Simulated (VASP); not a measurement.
# The (0 0 1) face of Hf2Cu in VASP, part 2 of 5

How does the (0 0 1) face of Hf2Cu behave as a surface? The start is a cell from a database of measured crystal structures.

VASP 6.6.1; PBEsol with D3(BJ); plane waves and PAW (Hf_pv, Cu_pv).

So far. Step 2 (The bulk reference): Energy at zero smearing: -27.30169 eV.

### Step 3. Relaxing the slab

System of this step: Hf2Cu. The cell holds 6 atoms: 4 Hf and 2 Cu. Its edges and angles: a = 3.170 Å, b = 3.170 Å, c = 24.352 Å, α = 90.0°, β = 90.0°, γ = 90.0°. It derives from Hf2Cu. The (0 0 1) slab of Hf2Cu, cut from the database cell. Vacuum lies along c.

The free atoms relax, while those held by selective dynamics keep their cut positions.

INCAR reads:

```
SYSTEM = Hf2Cu
PREC = Normal
ENCUT = 370
EDIFF = 1E-05
NELM = 120
ISMEAR = 0
SIGMA = 0.1
LREAL = .FALSE.
ALGO = Fast
GGA = PS
IVDW = 12
NBANDS = 45
LORBIT = 11
LWAVE = .FALSE.
LCHARG = .FALSE.
KPAR = 2
IBRION = 2
NSW = 40
ISIF = 2
EDIFFG = -0.03
POTIM = 0.4
MAXMIX = 40
IDIPOL = 3
LDIPOL = .TRUE.
DIPOL = 0.5 0.5 0.502
```

POSCAR reads:

```
Hf2Cu
1.0
    3.1695000000      0.0000000000      0.0000000000
    0.0000000000      3.1695000000      0.0000000000
    0.0000000000      0.0000000000     24.3519720000
Hf Cu
4 2
Selective dynamics
Direct
    0.5000000000      0.5000000000      0.3079832700  F F F
    0.0000000000      0.0000000000      0.3902761600  F F F
    0.0000000000      0.0000000000      0.5365746100  T T T
    0.5000000000      0.5000000000      0.6188675000  T T T
    0.5000000000      0.5000000000      0.4634253900  F F F
    0.0000000000      0.0000000000      0.6920167300  T T T
```

KPOINTS reads:

```
Automatic mesh
0
Gamma
8 8 1
0 0 0
```

PAW data sets: Hf_pv and Cu_pv (PBE family, release 64).

The run is started by

```sh
> mpirun -np 2 vasp_std
```

Output:

```text
[banner, memory and clock lines left out]
running    2 mpi-ranks, on    1 nodes
 distrk:  each k-point on    1 cores,    2 groups
 distr:  one band on    1 cores,    1 groups

 POSCAR found type information on POSCAR HfCu
 POSCAR found :  2 types and       6 ions
 [... a notice as in an earlier step ...]

 LDA part: xc-table for (Slater+PW92), standard interpolation
 POSCAR, INCAR and KPOINTS ok, starting setup
 FFT: planning ... GRIDC
 FFT: planning ... GRID_SOFT
 FFT: planning ... GRID
 WAVECAR not read
 entering main loop
       N       E                     dE             d eps       ncg     rms          rms(c)
DAV:   1     0.411424612769E+03    0.41142E+03   -0.40607E+04  1686   0.121E+03
DAV:   2    -0.286595356941E+02   -0.44008E+03   -0.42898E+03  1525   0.384E+02
DAV:   3    -0.554844566582E+02   -0.26825E+02   -0.25914E+02  1671   0.844E+01
DAV:   4    -0.568064210114E+02   -0.13220E+01   -0.12991E+01  1882   0.161E+01
DAV:   5    -0.568512186664E+02   -0.44798E-01   -0.44651E-01  1800   0.279E+00    0.124E+02
RMM:   6    -0.945347446670E+02   -0.37684E+02   -0.27478E+02  1630   0.943E+01    0.969E+01
RMM:   7    -0.212351031438E+03   -0.11782E+03   -0.19738E+02  1662   0.668E+01    0.961E+01
RMM:   8    -0.984306904516E+02    0.11392E+03   -0.10489E+02  1704   0.366E+01    0.668E+01
RMM:   9    -0.769091500491E+02    0.21522E+02   -0.15625E+02  1697   0.665E+01    0.687E+01
RMM:  10    -0.700763867260E+02    0.68328E+01   -0.23089E+01  1572   0.236E+01    0.583E+01
RMM:  11    -0.831676137402E+02   -0.13091E+02   -0.21730E+01  1544   0.170E+01    0.603E+01
RMM:  12    -0.562967409328E+02    0.26871E+02   -0.68911E+00  1395   0.128E+01    0.307E+01
RMM:  13    -0.535864983539E+02    0.27102E+01   -0.26026E+00  1567   0.687E+00    0.291E+01
RMM:  14    -0.554363290514E+02   -0.18498E+01   -0.10051E+00  1528   0.535E+00    0.316E+01
RMM:  15    -0.512329780212E+02    0.42034E+01   -0.54440E+00  1877   0.120E+01    0.227E+01
RMM:  16    -0.513878055375E+02   -0.15483E+00   -0.92020E+00  1944   0.125E+01    0.264E+01
RMM:  17    -0.506808753888E+02    0.70693E+00   -0.38205E+00  1904   0.705E+00    0.240E+01
RMM:  18    -0.507689686560E+02   -0.88093E-01   -0.47569E-01  1562   0.266E+00    0.257E+01
RMM:  19    -0.508646259200E+02   -0.95657E-01   -0.21521E-01  1861   0.135E+00    0.269E+01
RMM:  20    -0.514418836508E+02   -0.57726E+00   -0.10998E-01  1739   0.106E+00    0.308E+01
RMM:  21    -0.513150590757E+02    0.12682E+00   -0.48362E-02  1511   0.105E+00    0.293E+01
RMM:  22    -0.513094528431E+02    0.56062E-02   -0.18032E-02  1872   0.336E-01    0.292E+01
RMM:  23    -0.513594770574E+02   -0.50024E-01   -0.58030E-03  1783   0.239E-01    0.294E+01
RMM:  24    -0.490319154165E+02    0.23276E+01   -0.38231E+00  2479   0.945E+00    0.680E+00
RMM:  25    -0.491771413397E+02   -0.14523E+00   -0.80969E-01  2212   0.221E+00    0.777E+00
RMM:  26    -0.491868209968E+02   -0.96797E-02   -0.13431E-01  1926   0.691E-01    0.789E+00
RMM:  27    -0.491808968618E+02    0.59241E-02   -0.21868E-02  1865   0.342E-01    0.766E+00
RMM:  28    -0.493765536560E+02   -0.19566E+00   -0.68078E-01  2407   0.200E+00    0.156E+01
RMM:  29    -0.497027200842E+02   -0.32617E+00   -0.48056E-01  2354   0.291E+00    0.195E+01
RMM:  30    -0.496899777610E+02    0.12742E-01   -0.72523E-02  1914   0.629E-01    0.197E+01
[...]
RMM:  70    -0.490441791641E+02    0.54822E-02   -0.43498E-03  2111   0.177E-01    0.682E-01
RMM:  71    -0.490448298044E+02   -0.65064E-03   -0.50036E-04  1435   0.599E-02    0.776E-01
RMM:  72    -0.490451043499E+02   -0.27455E-03   -0.24260E-04  1364   0.402E-02    0.814E-01
RMM:  73    -0.490444472155E+02    0.65713E-03   -0.19314E-04  1355   0.312E-02    0.732E-01
RMM:  74    -0.490438762648E+02    0.57095E-03   -0.27851E-04  1470   0.357E-02    0.650E-01
RMM:  75    -0.490431042065E+02    0.77206E-03   -0.56193E-04  1713   0.551E-02    0.523E-01
RMM:  76    -0.490428268905E+02    0.27732E-03   -0.27951E-04  1448   0.383E-02    0.447E-01
RMM:  77    -0.490423628664E+02    0.46402E-03   -0.57944E-04  1722   0.558E-02    0.284E-01
RMM:  78    -0.490421501433E+02    0.21272E-03   -0.75250E-04  1749   0.598E-02    0.103E-01
RMM:  79    -0.490421468506E+02    0.32927E-05   -0.56484E-04  1705   0.524E-02    0.456E-02
RMM:  80    -0.490421747622E+02   -0.27912E-04   -0.10810E-04  1204   0.262E-02    0.807E-02
RMM:  81    -0.490421843219E+02   -0.95597E-05   -0.25695E-05   844   0.144E-02
   1 F= -.51297747E+02 E0= -.51283770E+02  d E =-.512977E+02
 curvature:   0.00 expect dE= 0.000E+00 dE for cont linesearch  0.000E+00
 trial: gam= 0.00000 g(F)=  0.944E-01 g(S)=  0.000E+00 ort = 0.000E+00 (trialstep = 0.100E+01)
 search vector abs. value=  0.944E-01
 bond charge predicted
       N       E                     dE             d eps       ncg     rms          rms(c)
DAV:   1    -0.484959118059E+02    0.54626E+00   -0.24508E+01  1597   0.994E+01    0.342E+00
RMM:   2    -0.491105182380E+02   -0.61461E+00   -0.58687E+00  1577   0.113E+01    0.328E+00
RMM:   3    -0.491304646971E+02   -0.19946E-01   -0.75054E-01  1622   0.404E+00    0.316E+00
RMM:   4    -0.491401626944E+02   -0.96980E-02   -0.10944E-01  1803   0.141E+00    0.294E+00
RMM:   5    -0.491217675908E+02    0.18395E-01   -0.23644E-01  1830   0.137E+00    0.153E+00
RMM:   6    -0.491118702950E+02    0.98973E-02   -0.17602E-02  1422   0.572E-01    0.964E-01
RMM:   7    -0.491121494276E+02   -0.27913E-03   -0.49063E-03  1556   0.343E-01    0.591E-01
RMM:   8    -0.491126973741E+02   -0.54795E-03   -0.21341E-03  1711   0.176E-01    0.547E-01
RMM:   9    -0.491114549230E+02    0.12425E-02   -0.43165E-03  1710   0.198E-01    0.118E-01
RMM:  10    -0.491115542226E+02   -0.99300E-04   -0.44389E-04  1456   0.894E-02    0.856E-02
RMM:  11    -0.491116097156E+02   -0.55493E-04   -0.99420E-04  1713   0.915E-02    0.128E-01
RMM:  12    -0.491115552433E+02    0.54472E-04   -0.81298E-05  1154   0.395E-02    0.760E-02
RMM:  13    -0.491115516965E+02    0.35467E-05   -0.35839E-05  1024   0.183E-02
   2 F= -.51367653E+02 E0= -.51353959E+02  d E =-.699057E-01
[... from here on, the cycles between the ionic steps are left out ...]
   3 F= -.51393676E+02 E0= -.51379903E+02  d E =-.959291E-01
   4 F= -.51394171E+02 E0= -.51380425E+02  d E =-.964239E-01
   5 F= -.51410095E+02 E0= -.51396970E+02  d E =-.159244E-01
   6 F= -.51437809E+02 E0= -.51426125E+02  d E =-.436385E-01
   7 F= -.51406549E+02 E0= -.51395664E+02  d E =-.123779E-01
   8 F= -.51441148E+02 E0= -.51429992E+02  d E =-.469769E-01
   9 F= -.51456393E+02 E0= -.51445409E+02  d E =-.152449E-01
  10 F= -.51466217E+02 E0= -.51455366E+02  d E =-.250694E-01
  11 F= -.51478264E+02 E0= -.51467523E+02  d E =-.120472E-01
  12 F= -.51497711E+02 E0= -.51486646E+02  d E =-.314940E-01
  13 F= -.51500537E+02 E0= -.51489095E+02  d E =-.343201E-01
  14 F= -.51503434E+02 E0= -.51492094E+02  d E =-.289702E-02
  15 F= -.51503931E+02 E0= -.51492611E+02  d E =-.339350E-02
  16 F= -.51504254E+02 E0= -.51493000E+02  d E =-.371642E-02
  17 F= -.51504258E+02 E0= -.51493010E+02  d E =-.372093E-02
  18 F= -.51504260E+02 E0= -.51493012E+02  d E =-.372318E-02
 curvature:  -5.41 expect dE=-0.122E-02 dE for cont linesearch -0.114E-04
 ZBRENT: accuracy reached
 trial: gam=-0.19261 g(F)=  0.226E-03 g(S)=  0.000E+00 ort = 0.129E-03 (trialstep = 0.198E+01)
 search vector abs. value=  0.468E-03
 bond charge predicted
       N       E                     dE             d eps       ncg     rms          rms(c)
DAV:   1    -0.491838626864E+02    0.37138E-02   -0.33547E-01  1494   0.895E+00    0.255E-01
RMM:   2    -0.491882103921E+02   -0.43477E-02   -0.44927E-02  1459   0.103E+00    0.169E-01
RMM:   3    -0.491886342627E+02   -0.42387E-03   -0.47367E-03  1679   0.328E-01    0.747E-02
RMM:   4    -0.491887082811E+02   -0.74018E-04   -0.52196E-04  1675   0.106E-01    0.755E-02
RMM:   5    -0.491887184056E+02   -0.10124E-04   -0.80542E-05  1197   0.415E-02    0.792E-02
RMM:   6    -0.491887209728E+02   -0.25672E-05   -0.15603E-05   773   0.200E-02
  19 F= -.51504566E+02 E0= -.51493436E+02  d E =-.305924E-03
 trial-energy change:   -0.000306  1 .order   -0.000264   -0.000397   -0.000130
 step:   2.4223(harm=  2.9422)  dis= 0.00874  next Energy=   -51.504582 (dE=-0.321E-03)
 reached required accuracy - stopping structural energy minimisation
```

It took 7.5 min on 2 MPI ranks of Intel Xeon Platinum 8259CL at 2.50GHz (Skylake/Cascade Lake), shared host; peak memory 0.47 GiB; 15 min of CPU time.

Parts of OUTCAR (step 3):

```text
  LATTYP: Found a simple tetragonal cell.
 ALAT       =     3.1695000000
 C/A-ratio  =     7.6832219593

 Subroutine GETGRP returns: Found  8 space group operations
 (whereof  8 operations were pure point group operations)

The static configuration has the point symmetry C_4v.

 Found     15 irreducible k-points:

   k-points           NKPTS =     15   k-points in BZ     NKDIM =     15   number of bands    NBANDS=     45

   dimension x,y,z NGX =    16 NGY =   16 NGZ =  120
   dimension x,y,z NGXF=    32 NGYF=   32 NGZF=  240

   ENCUT  =  370.0 eV  27.19 Ry    5.21 a.u.   4.97  4.97 38.19*2*pi/ulx,y,z

   NELECT =      74.0000    total number of electrons

 Edisp (eV)   -2.31668

 dipolmoment           0.000000      0.000000      0.029608 electrons x Angstroem

 E-fermi :   0.1706

 k-point     1 :       0.0000    0.0000    0.0000
  band No.  band energies     occupation
    ...
     32      -2.5856      2.00000
     33      -1.6294      2.00000
     34      -1.3359      2.00000
     35      -1.2611      2.00000
     36      -0.6990      2.00000
     37       0.2869      0.10003
     38       0.7954      0.00000
     39       0.9709      0.00000
     40       1.7642      0.00000
     41       1.7642      0.00000
    ...

 k-point     2 :       0.1250    0.0000    0.0000
  band No.  band energies     occupation
    ...
     32      -2.6282      2.00000
     33      -1.4280      2.00000
     34      -1.1904      2.00000
     35      -1.1439      2.00000
     36      -0.6682      2.00000
     37       0.2430      0.30586
     38       0.9483      0.00000
     39       1.0257      0.00000
     40       1.5972      0.00000
     41       1.8913      0.00000
    ...

 Edisp (eV)   -2.31585

  Total      -6.70663    -6.70663    -3.64761     0.00000     0.00000     0.00000
  in kB     -43.92377   -43.92377   -23.88930     0.00000     0.00000     0.00000
  external pressure =      -37.25 kB  Pullay stress =        0.00 kB

  energy-cutoff  :      370.00
  volume of cell :      244.63
      direct lattice vectors                 reciprocal lattice vectors
     3.169500000  0.000000000  0.000000000     0.315507178  0.000000000  0.000000000
     0.000000000  3.169500000  0.000000000     0.000000000  0.315507178  0.000000000
     0.000000000  0.000000000 24.351972000     0.000000000  0.000000000  0.041064436

 POSITION                                       TOTAL-FORCE (eV/Angst)
 -----------------------------------------------------------------------------------
      1.58475      1.58475      7.50000        -0.000000      0.000000      0.440016
      0.00000      0.00000      9.50399         0.000000      0.000000     -0.098676
      0.00000      0.00000     12.88395        -0.000000      0.000000      0.020526
      1.58475      1.58475     14.90770        -0.000000     -0.000000      0.008320
      1.58475      1.58475     11.28532        -0.000000      0.000000     -0.355622
      0.00000      0.00000     16.41649        -0.000000     -0.000000     -0.014564
 -----------------------------------------------------------------------------------
    total drift:                                0.000000     -0.000000      0.010574

  FREE ENERGIE OF THE ION-ELECTRON SYSTEM (eV)
  ---------------------------------------------------
  free  energy   TOTEN  =       -51.5045663503 eV

  energy  without entropy=      -51.4823064779  energy(sigma->0) =      -51.49343641

 reached required accuracy - stopping structural energy minimisation

 vacuum level on the upper side and lower side of the slab         4.274         3.726

 total charge
# of ion       s       p       d       tot
------------------------------------------
    1        0.410   6.271   1.561   8.241
    2        0.393   6.421   1.571   8.384
    3        0.399   6.449   1.593   8.440
    4        0.400   6.420   1.634   8.454
    5        0.370   6.205   8.802  15.378
    6        0.369   6.110   8.870  15.349
--------------------------------------------------
tot          2.341  37.875  24.030  64.246

[... 7 further parts left out ...]
```

The run keeps the 8 symmetry operations of its start, so it cannot find a distortion of lower symmetry.

Step by step:

| step | energy less that of the first step (eV) | largest force (eV/Å) |
| --- | --- | --- |
| 1 | 0.0000 | 1.0205 |
| 2 | -0.0699 | 0.6920 |
| 3 | -0.0959 | 0.4328 |
| 4 | -0.0964 | 0.4711 |
| 5 | -0.1123 | 0.3858 |
| 6 | -0.1401 | 0.3542 |
| 7 | -0.1088 | 0.6208 |
| 8 | -0.1434 | 0.4087 |
| 9 | -0.1586 | 0.3477 |
| 10 | -0.1685 | 0.5224 |
| 11 | -0.1805 | 0.4059 |
| 12 | -0.2000 | 0.0977 |
| 13 | -0.2028 | 0.1550 |
| 14 | -0.2057 | 0.1148 |
| 15 | -0.2062 | 0.0989 |
| 16 | -0.2065 | 0.0748 |
| 17 | -0.2065 | 0.0675 |
| 18 | -0.2065 | 0.0714 |
| 19 | -0.2068 | 0.0205 |

The atoms that moved most (Å):

| atom | dx | dy | dz | length |
| --- | --- | --- | --- | --- |
| Cu6 | 0.000 | 0.000 | -0.435 | 0.435 |
| Hf3 | 0.000 | 0.000 | -0.183 | 0.183 |
| Hf4 | 0.000 | 0.000 | -0.163 | 0.163 |

Final coordinates:

```cif
data_structure
_symmetry_space_group_name_H-M 'P 1'
_symmetry_Int_Tables_number 1
_cell_length_a 3.1695
_cell_length_b 3.1695
_cell_length_c 24.3520
_cell_angle_alpha 90.000
_cell_angle_beta 90.000
_cell_angle_gamma 90.000
_cell_volume 244.63
loop_
_atom_site_label
_atom_site_type_symbol
_atom_site_fract_x
_atom_site_fract_y
_atom_site_fract_z
_atom_site_occupancy
Hf1 Hf 0.50000 0.50000 0.30798 1
Hf2 Hf 0.00000 0.00000 0.39028 1
Hf3 Hf 0.00000 0.00000 0.52907 1
Hf4 Hf 0.50000 0.50000 0.61218 1
Cu5 Cu 0.50000 0.50000 0.46343 1
Cu6 Cu 0.00000 0.00000 0.67413 1
```

Numbers from this step:

- electronic cycles: 281
- electrons: 74
- free energy (TOTEN): -51.5046 eV
- energy at zero smearing: -51.4934 eV
- Fermi energy: 0.1706 eV
- dipole moment: 0, 0, 0.02961 e·Å

The run ended after 19 ionic steps, 0.207 eV below its first step, once the forces on the free atoms met EDIFFG = -0.03.

Only the dipole across the slab is computed (IDIPOL = 3); zeros along the plane are no results.

VASP counts the dipole in electrons times Å, so a positive number points the physical dipole along −c.

(Continued in part 3 of 5.)

[Lines on the potential files, build, host, timing and source positions are cut from VASP's logs without a mark.]

[Logs are printed without paths, hosts, clocks, repeated set-up lines and the standing remarks that a program may print on its own settings, such as how far it seeks lower states.]

[Hosts, paths, dates, database ids (printed as entryN), source tags and the programs' standing remarks are cut or masked in the printed files.]

[In band tables of VASP the shares of atoms and orbitals are scaled to a sum of 1 inside the atoms' spheres.]

[Runs that stopped without an error message from VASP are left out.]
